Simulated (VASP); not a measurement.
# BiPt (P6_3/mmc) in VASP: single point with r2SCAN

Aim: the single point of BiPt with r2SCAN.

Program: VASP 6.6.1. These are calculated values, not measurements. Logs are shortened: lines on timing, memory, paths and dates and some standing lists are left out, and cuts for length are marked.

### Step 1. The cell of the first run

It takes space group P6_3/mmc (No. 194, hexagonal). Conventional cell: a = 4.315 Å, b = 4.315 Å, c = 5.490 Å, α = 90.00°, β = 90.00°, γ = 120.00°. Bi (site symmetry -6m2) has 6 Pt at 2.84 Å and 6 Bi at 3.71 Å within 3.8 Å. Pt (site symmetry -3m) has 2 Pt at 2.75 Å and 6 Bi at 2.84 Å within 3.6 Å.

### Step 2. Single point, r2SCAN

Contents of POSCAR:

```
BiPt
1.0
    4.3150000000      0.0000000000      0.0000000000
   -2.1575000000      3.7368996173      0.0000000000
    0.0000000000      0.0000000000      5.4900000000
Bi Pt
2 2
Direct
    0.3333333333      0.6666666667      0.2500000000
    0.6666666667      0.3333333333      0.7500000000
    0.0000000000      0.0000000000      0.0000000000
    0.0000000000      0.0000000000      0.5000000000
```

Contents of INCAR.step1:

```
SYSTEM = BiPt
ALGO = Normal
EDIFF = 1E-5
ENCUT = 550
GGA = PE
GGA_COMPAT = .FALSE.
ISMEAR = -1
LASPH = .TRUE.
LCHARG = .FALSE.
LREAL = .FALSE.
LWAVE = .TRUE.
NBANDS = 33
NELM = 120
PREC = Accurate
SIGMA = 0.05
```

Contents of INCAR.step2:

```
SYSTEM = BiPt
ALGO = Normal
EDIFF = 1E-6
ENCUT = 550
GGA_COMPAT = .FALSE.
ISIF = 2
ISMEAR = -1
ISTART = 1
LASPH = .TRUE.
LCHARG = .FALSE.
LMIXTAU = .TRUE.
LREAL = .FALSE.
LWAVE = .FALSE.
METAGGA = R2SCAN
NBANDS = 33
NELM = 120
PREC = Accurate
SIGMA = 0.05
```

Contents of KPOINTS:

```
k-points
0
G
  6 6 4
  0 0 0
```

Potentials or basis: VASP PAW PBE potentials, release 64 (Bi_d, Pt).

Run with:

```
> cat potpaw_PBE.64/Bi_d/POTCAR potpaw_PBE.64/Pt/POTCAR > POTCAR
> cp INCAR.step1 INCAR
> mpirun -np 1 vasp_std > vasp.out
> cp INCAR.step2 INCAR
> mpirun -np 1 vasp_std > vasp.out
```

OUTCAR:

```text
SYSTEM = BiPt
   EDIFF = 1E-6
   ENCUT = 550
   ISIF = 2
   ISMEAR = -1
   ISTART = 1
   LASPH = .TRUE.
   LREAL = .FALSE.
   METAGGA = R2SCAN
   NELM = 120
   PREC = Accurate

 ion  position               nearest neighbor table
   1  0.333  0.667  0.250-   3 2.84   4 2.84   3 2.84   4 2.84   3 2.84   4 2.84   2 3.71   2 3.71
                             2 3.71   2 3.71   2 3.71   2 3.71
   2  0.667  0.333  0.750-   3 2.84   4 2.84   3 2.84   4 2.84   3 2.84   4 2.84   1 3.71   1 3.71
                             1 3.71   1 3.71   1 3.71   1 3.71
   3  0.000  0.000  0.000-   4 2.75   4 2.75   1 2.84   2 2.84   1 2.84   2 2.84   2 2.84   1 2.84

   4  0.000  0.000  0.500-   3 2.75   3 2.75   1 2.84   2 2.84   1 2.84   2 2.84   2 2.84   1 2.84

  LATTYP: Found a hexagonal cell.
 ALAT       =     4.3150000000
 C/A-ratio  =     1.2723059096

  Lattice vectors:

 A1 = (   4.3150000000,   0.0000000000,   0.0000000000)
 A2 = (  -2.1575000000,   3.7368996173,   0.0000000000)
 A3 = (   0.0000000000,   0.0000000000,   5.4900000000)

Analysis of symmetry for initial positions (statically):
=====================================================================
 Subroutine PRICEL returns:
 Original cell was already a primitive cell.

 Routine SETGRP: Setting up the symmetry group for a
 hexagonal supercell.

 Subroutine GETGRP returns: Found 24 space group operations
 (whereof 12 operations were pure point group operations)
 out of a pool of 24 trial point group operations.

The static configuration has the point symmetry D_3d.
 The point group associated with its full space group is D_6h.

Analysis of symmetry for dynamics (positions and initial velocities):
=====================================================================
 Subroutine PRICEL returns:
 Original cell was already a primitive cell.

 Routine SETGRP: Setting up the symmetry group for a
 hexagonal supercell.

 Subroutine GETGRP returns: Found 24 space group operations
 (whereof 12 operations were pure point group operations)
 out of a pool of 24 trial point group operations.

The dynamic configuration has the point symmetry D_3d.
 The point group associated with its full space group is D_6h.

 Subroutine INISYM returns: Found 24 space group operations
 (whereof 12 operations are pure point group operations),
 and found     1 'primitive' translations

----------------------------------------------------------------------------------------

                                     Primitive cell

  volume of cell :      88.5247

  direct lattice vectors                    reciprocal lattice vectors
     4.315000000  0.000000000  0.000000000     0.231749710  0.133800758  0.000000000
    -2.157500000  3.736899617  0.000000000     0.000000000  0.267601515  0.000000000
     0.000000000  0.000000000  5.490000000     0.000000000  0.000000000  0.182149362

  length of vectors
     4.315000000  4.315000000  5.490000000     0.267601515  0.267601515  0.182149362

  position of ions in fractional coordinates (direct lattice)
     0.333333333  0.666666667  0.250000000
     0.666666667  0.333333333  0.750000000
     0.000000000  0.000000000  0.000000000
     0.000000000  0.000000000  0.500000000

  ion indices of the primitive-cell ions
   primitive index   ion index
                 1           1
                 2           2
                 3           3
                 4           4

----------------------------------------------------------------------------------------

 KPOINTS: k-points

Automatic generation of k-mesh.
 Grid dimensions read from file:
 generate k-points for:    6    6    4

 Generating k-lattice:

  Cartesian coordinates                     Fractional coordinates (reciprocal lattice)
     0.038624952  0.022300126  0.000000000     0.166666667  0.000000000  0.000000000
     0.000000000  0.044600253  0.000000000     0.000000000  0.166666667  0.000000000
     0.000000000  0.000000000  0.045537341     0.000000000  0.000000000  0.250000000

  Length of vectors
     0.044600253  0.044600253  0.045537341

  Shift w.r.t. Gamma in fractional coordinates (k-lattice)
     0.000000000  0.000000000  0.000000000

 Subroutine IBZKPT returns following result:
 ===========================================

 Found     21 irreducible k-points:

 Following reciprocal coordinates:
            Coordinates               Weight
  0.000000  0.000000  0.000000      1.000000
  0.166667 -0.000000  0.000000      6.000000
  0.333333 -0.000000  0.000000      6.000000
  0.500000 -0.000000  0.000000      3.000000
  0.166667  0.166667  0.000000      6.000000
  0.333333  0.166667  0.000000     12.000000
[... 13 lines left out ...]
  0.333333  0.166667  0.500000     12.000000
  0.333333  0.333333  0.500000      2.000000
   k-points           NKPTS =     21   k-points in BZ     NKDIM =     21   number of bands    NBANDS=     33
   number of dos      NEDOS =    301   number of ions     NIONS =      4
   total plane-waves  NPLWV =  54432
   dimension x,y,z NGX =    36 NGY =   36 NGZ =   42
   dimension x,y,z NGXF=    72 NGYF=   72 NGZF=   84
   ions per type =               2   2
   NGX,Y,Z   is equivalent  to a cutoff of  13.87, 13.87, 12.72 a.u.
   NGXF,Y,Z  is equivalent  to a cutoff of  27.74, 27.74, 25.44 a.u.
 SYSTEM =  BiPt
   PREC   = accura    normal or accurate (medium, high low for compatibility)
   ISTART =      1    job   : 0-new  1-cont  2-samecut
   ICHARG =      0    charge: 1-file 2-atom 10-const
   ISPIN  =      1    spin polarized calculation?
   LNONCOLLINEAR =      F non collinear calculations
   LSORBIT =      F    spin-orbit coupling
   LASPH  =      T    aspherical Exc in radial PAW
   ENCUT  =  550.0 eV  40.42 Ry    6.36 a.u.   8.25  8.25 10.50*2*pi/ulx,y,z
   NELM   =    120;   NELMIN=  2; NELMDL=  0     # of ELM steps
   EDIFF  = 0.1E-05   stopping-criterion for ELM
   LREAL  =      F    real-space projection
   EDIFFG = 0.1E-04   stopping-criterion for IOM
   NSW    =      0    number of steps for IOM
   IBRION =     -1    ionic relax: 0-MD 1-quasi-New 2-CG
   NFREE  =      0    steps in history (QN), initial steepest desc. (CG)
   ISIF   =      2    stress and relaxation
   ISYM   =      2    0-nonsym 1-usesym 2-fastsym
   POTIM  = 0.5000    time-step for ionic-motion
   TEBEG  =    0.0;   TEEND  =   0.0 temperature during run
   PSTRESS=    0.0 pullay stress
   NELECT =      50.0000    total number of electrons
   NUPDOWN=      -1.0000    fix difference up-down
   EMIN   =  10.00;   EMAX   =-10.00  energy-range for DOS
   EFERMI =   0.00;   METHOD = LEGACY
   ISMEAR =    -1;   SIGMA  =   0.05  broadening in eV -4-tet -1-fermi 0-gaus
   EFERMI_NEDOS =   21; number of points for ismear=-14 and -15
   IALGO  =     38    algorithm
   IMIX   =      4    mixing-type and parameters
     AMIX     =   0.40;   BMIX     =  1.00
     AMIX_MAG =   1.60;   BMIX_MAG =  1.00
  volume/ion in A,a.u.               =      22.13       149.35
  Fermi-wavevector in a.u.,A,eV,Ry     =   1.353246  2.557263 24.915993  1.831274
  Thomas-Fermi vector in A             =   2.480517
   LORBIT       =      0    0 simple, 1 ext, 2 COOP (PROOUT), +10 PAW based schemes
   METAGGA = R2SCAN    functional components
   LHFCALC =     F    Hartree Fock is set to
   AEXX    =    0.0000 exact exchange contribution
   IVDW    =     0    specifies the selected vdW correction
   LEPSILON=     F    determine dielectric tensor
   LRPA    =     F    only Hartree local field effects (RPA)
 non-spin polarized calculation
  energy-cutoff  :      550.00
  volume of cell :       88.52
 maximum number of plane-waves:      2667
 NGX is ok and might be reduce to    36
   NGX = 17   NGY = 17   NGZ = 21

 number of electron      49.9999991 magnetization

 Free energy of the ion-electron system (eV)
  ---------------------------------------------------
  ext. energy  EPLUGINS =         0.00000000
  ---------------------------------------------------
  free energy    TOTEN  =      -221.06700928 eV

  energy without entropy =     -221.05731415  energy(sigma->0) =     -221.06216172

 E-fermi :   9.3985     XC(G=0): -12.3834

 val. band max:        9.2272295050   @ k =   0.3333  -0.0000   0.0000
 cond. band min:       9.3994584070   @ k =   0.3333   0.1667   0.0000
 fundamental gap:      0.1722289020
 Fermi energy:         9.3985417443

 k-point     1 :       0.0000    0.0000    0.0000
  band No.  band energies     occupation
      1     -14.3772      2.00000
      2     -14.3772      2.00000
      3     -14.3303      2.00000
      4     -14.3303      2.00000
      5     -14.3224      2.00000
      6     -14.3191      2.00000
[... 25 lines left out ...]
     32      15.4974      0.00000
     33      17.4811      0.00000

 k-point     2 :       0.1667   -0.0000    0.0000
  band No.  band energies     occupation
      1     -14.3764      2.00000
      2     -14.3692      2.00000
      3     -14.3387      2.00000
      4     -14.3274      2.00000
      5     -14.3246      2.00000
      6     -14.3149      2.00000
[... 25 lines left out ...]
     32      16.0581      0.00000
     33      16.6285      0.00000

 k-point     3 :       0.3333   -0.0000    0.0000
  band No.  band energies     occupation
      1     -14.3749      2.00000
      2     -14.3643      2.00000
      3     -14.3541      2.00000
      4     -14.3237      2.00000
      5     -14.3132      2.00000
      6     -14.3066      2.00000
[... 25 lines left out ...]
     32      15.7807      0.00000
     33      17.3403      0.00000

 k-point     4 :       0.5000   -0.0000    0.0000
  band No.  band energies     occupation
      1     -14.3742      2.00000
      2     -14.3700      2.00000
      3     -14.3621      2.00000
      4     -14.3169      2.00000
      5     -14.3074      2.00000
      6     -14.3025      2.00000
[... 565 lines left out ...]
     32      16.3580      0.00000
     33      18.4998      0.00000

 k-point    20 :       0.3333    0.1667    0.5000
  band No.  band energies     occupation
      1     -14.3524      2.00000
      2     -14.3524      2.00000
      3     -14.3380      2.00000
      4     -14.3380      2.00000
      5     -14.3198      2.00000
      6     -14.3198      2.00000
[... 25 lines left out ...]
     32      17.4025      0.00000
     33      18.6416      0.00000

 k-point    21 :       0.3333    0.3333    0.5000
  band No.  band energies     occupation
      1     -14.3477      2.00000
      2     -14.3477      2.00000
      3     -14.3330      2.00000
      4     -14.3330      2.00000
      5     -14.3141      2.00000
      6     -14.3141      2.00000
[... 25 lines left out ...]
     32      15.9572      0.00000
     33      18.6722      0.00000

------------------------ aborting loop because EDIFF is reached ----------------------------------------

  FORCE on cell =-STRESS in cart. coord.  units (eV):
  Direction    XX          YY          ZZ          XY          YZ          ZX
  --------------------------------------------------------------------------------------
  -------------------------------------------------------------------------------------
  Total        2.8741576      2.8741576      3.3731811      0.0000000      0.0000000      0.0000000
  in kB       52.0183511     52.0183511     61.0499989      0.0000000      0.0000000      0.0000000
  external PRESSURE =      55.0289003 kB  Pullay stress =       0.0000000 kB

 VOLUME and BASIS-vectors are now :
 -----------------------------------------------------------------------------
  energy-cutoff  :      550.00
  volume of cell :       88.52
      direct lattice vectors                 reciprocal lattice vectors
     4.315000000  0.000000000  0.000000000     0.231749710  0.133800758  0.000000000
    -2.157500000  3.736899617  0.000000000     0.000000000  0.267601515  0.000000000
     0.000000000  0.000000000  5.490000000     0.000000000  0.000000000  0.182149362

 POSITION                                       TOTAL-FORCE (eV/Angst)
 -----------------------------------------------------------------------------------
     -0.00000      2.49127      1.37250         0.000000     -0.000000      0.000000
      2.15750      1.24563      4.11750        -0.000000      0.000000      0.000000
      0.00000      0.00000      0.00000         0.000000     -0.000000      0.000000
      0.00000      0.00000      2.74500        -0.000000     -0.000000      0.000000
 -----------------------------------------------------------------------------------
    total drift:                               -0.000000      0.000000     -0.000000

  FREE ENERGIE OF THE ION-ELECTRON SYSTEM (eV)
  ---------------------------------------------------
  free  energy   TOTEN  =      -221.0670092770 eV

  energy  without entropy=     -221.0573141539  energy(sigma->0) =     -221.06216172
```

Wall time 3.1 min (1 thread of Intel Xeon (Emerald Rapids), shared host); peak memory 0.27 GiB.

What came out:

* Free energy: -221.0670 eV
* Pressure: 5.5 GPa
* Band gap on the k mesh: zero (bands 25 and 26 overlap by 4.24 eV)

Levels at points of the mesh, in eV from the Fermi level:
| k point | band 21 | band 22 | band 23 | band 24 | band 25 | band 26 | band 27 | band 28 | band 29 | band 30 |
| --- | --- | --- | --- | --- | --- | --- | --- | --- | --- | --- |
| (0.00, 0.00, 0.00) | -1.82 | -1.82 | 0.27 | 0.27 | 1.16 | 2.20 | 2.57 | 3.01 | 3.74 | 3.74 |
| (0.50, 0.00, 0.00) | -2.75 | -2.74 | -2.46 | -1.94 | -1.79 | -1.35 | 2.37 | 4.60 | 4.60 | 4.84 |
| (0.00, 0.00, 0.50) | -3.34 | -3.34 | -1.61 | -1.61 | 2.60 | 2.60 | 2.60 | 2.60 | 5.15 | 5.15 |
| (0.50, 0.00, 0.50) | -3.06 | -3.06 | -2.88 | -2.88 | 0.71 | 0.71 | 1.41 | 1.41 | 4.78 | 4.78 |

Caveat: the cell stands under pressure; the PAW data sets were made with another functional, which shifts forces and pressure a little; spin-orbit coupling is left out, which moves the levels of the heavy elements.

The gap in the log of VASP goes by the Fermi energy; the results here count the filled bands.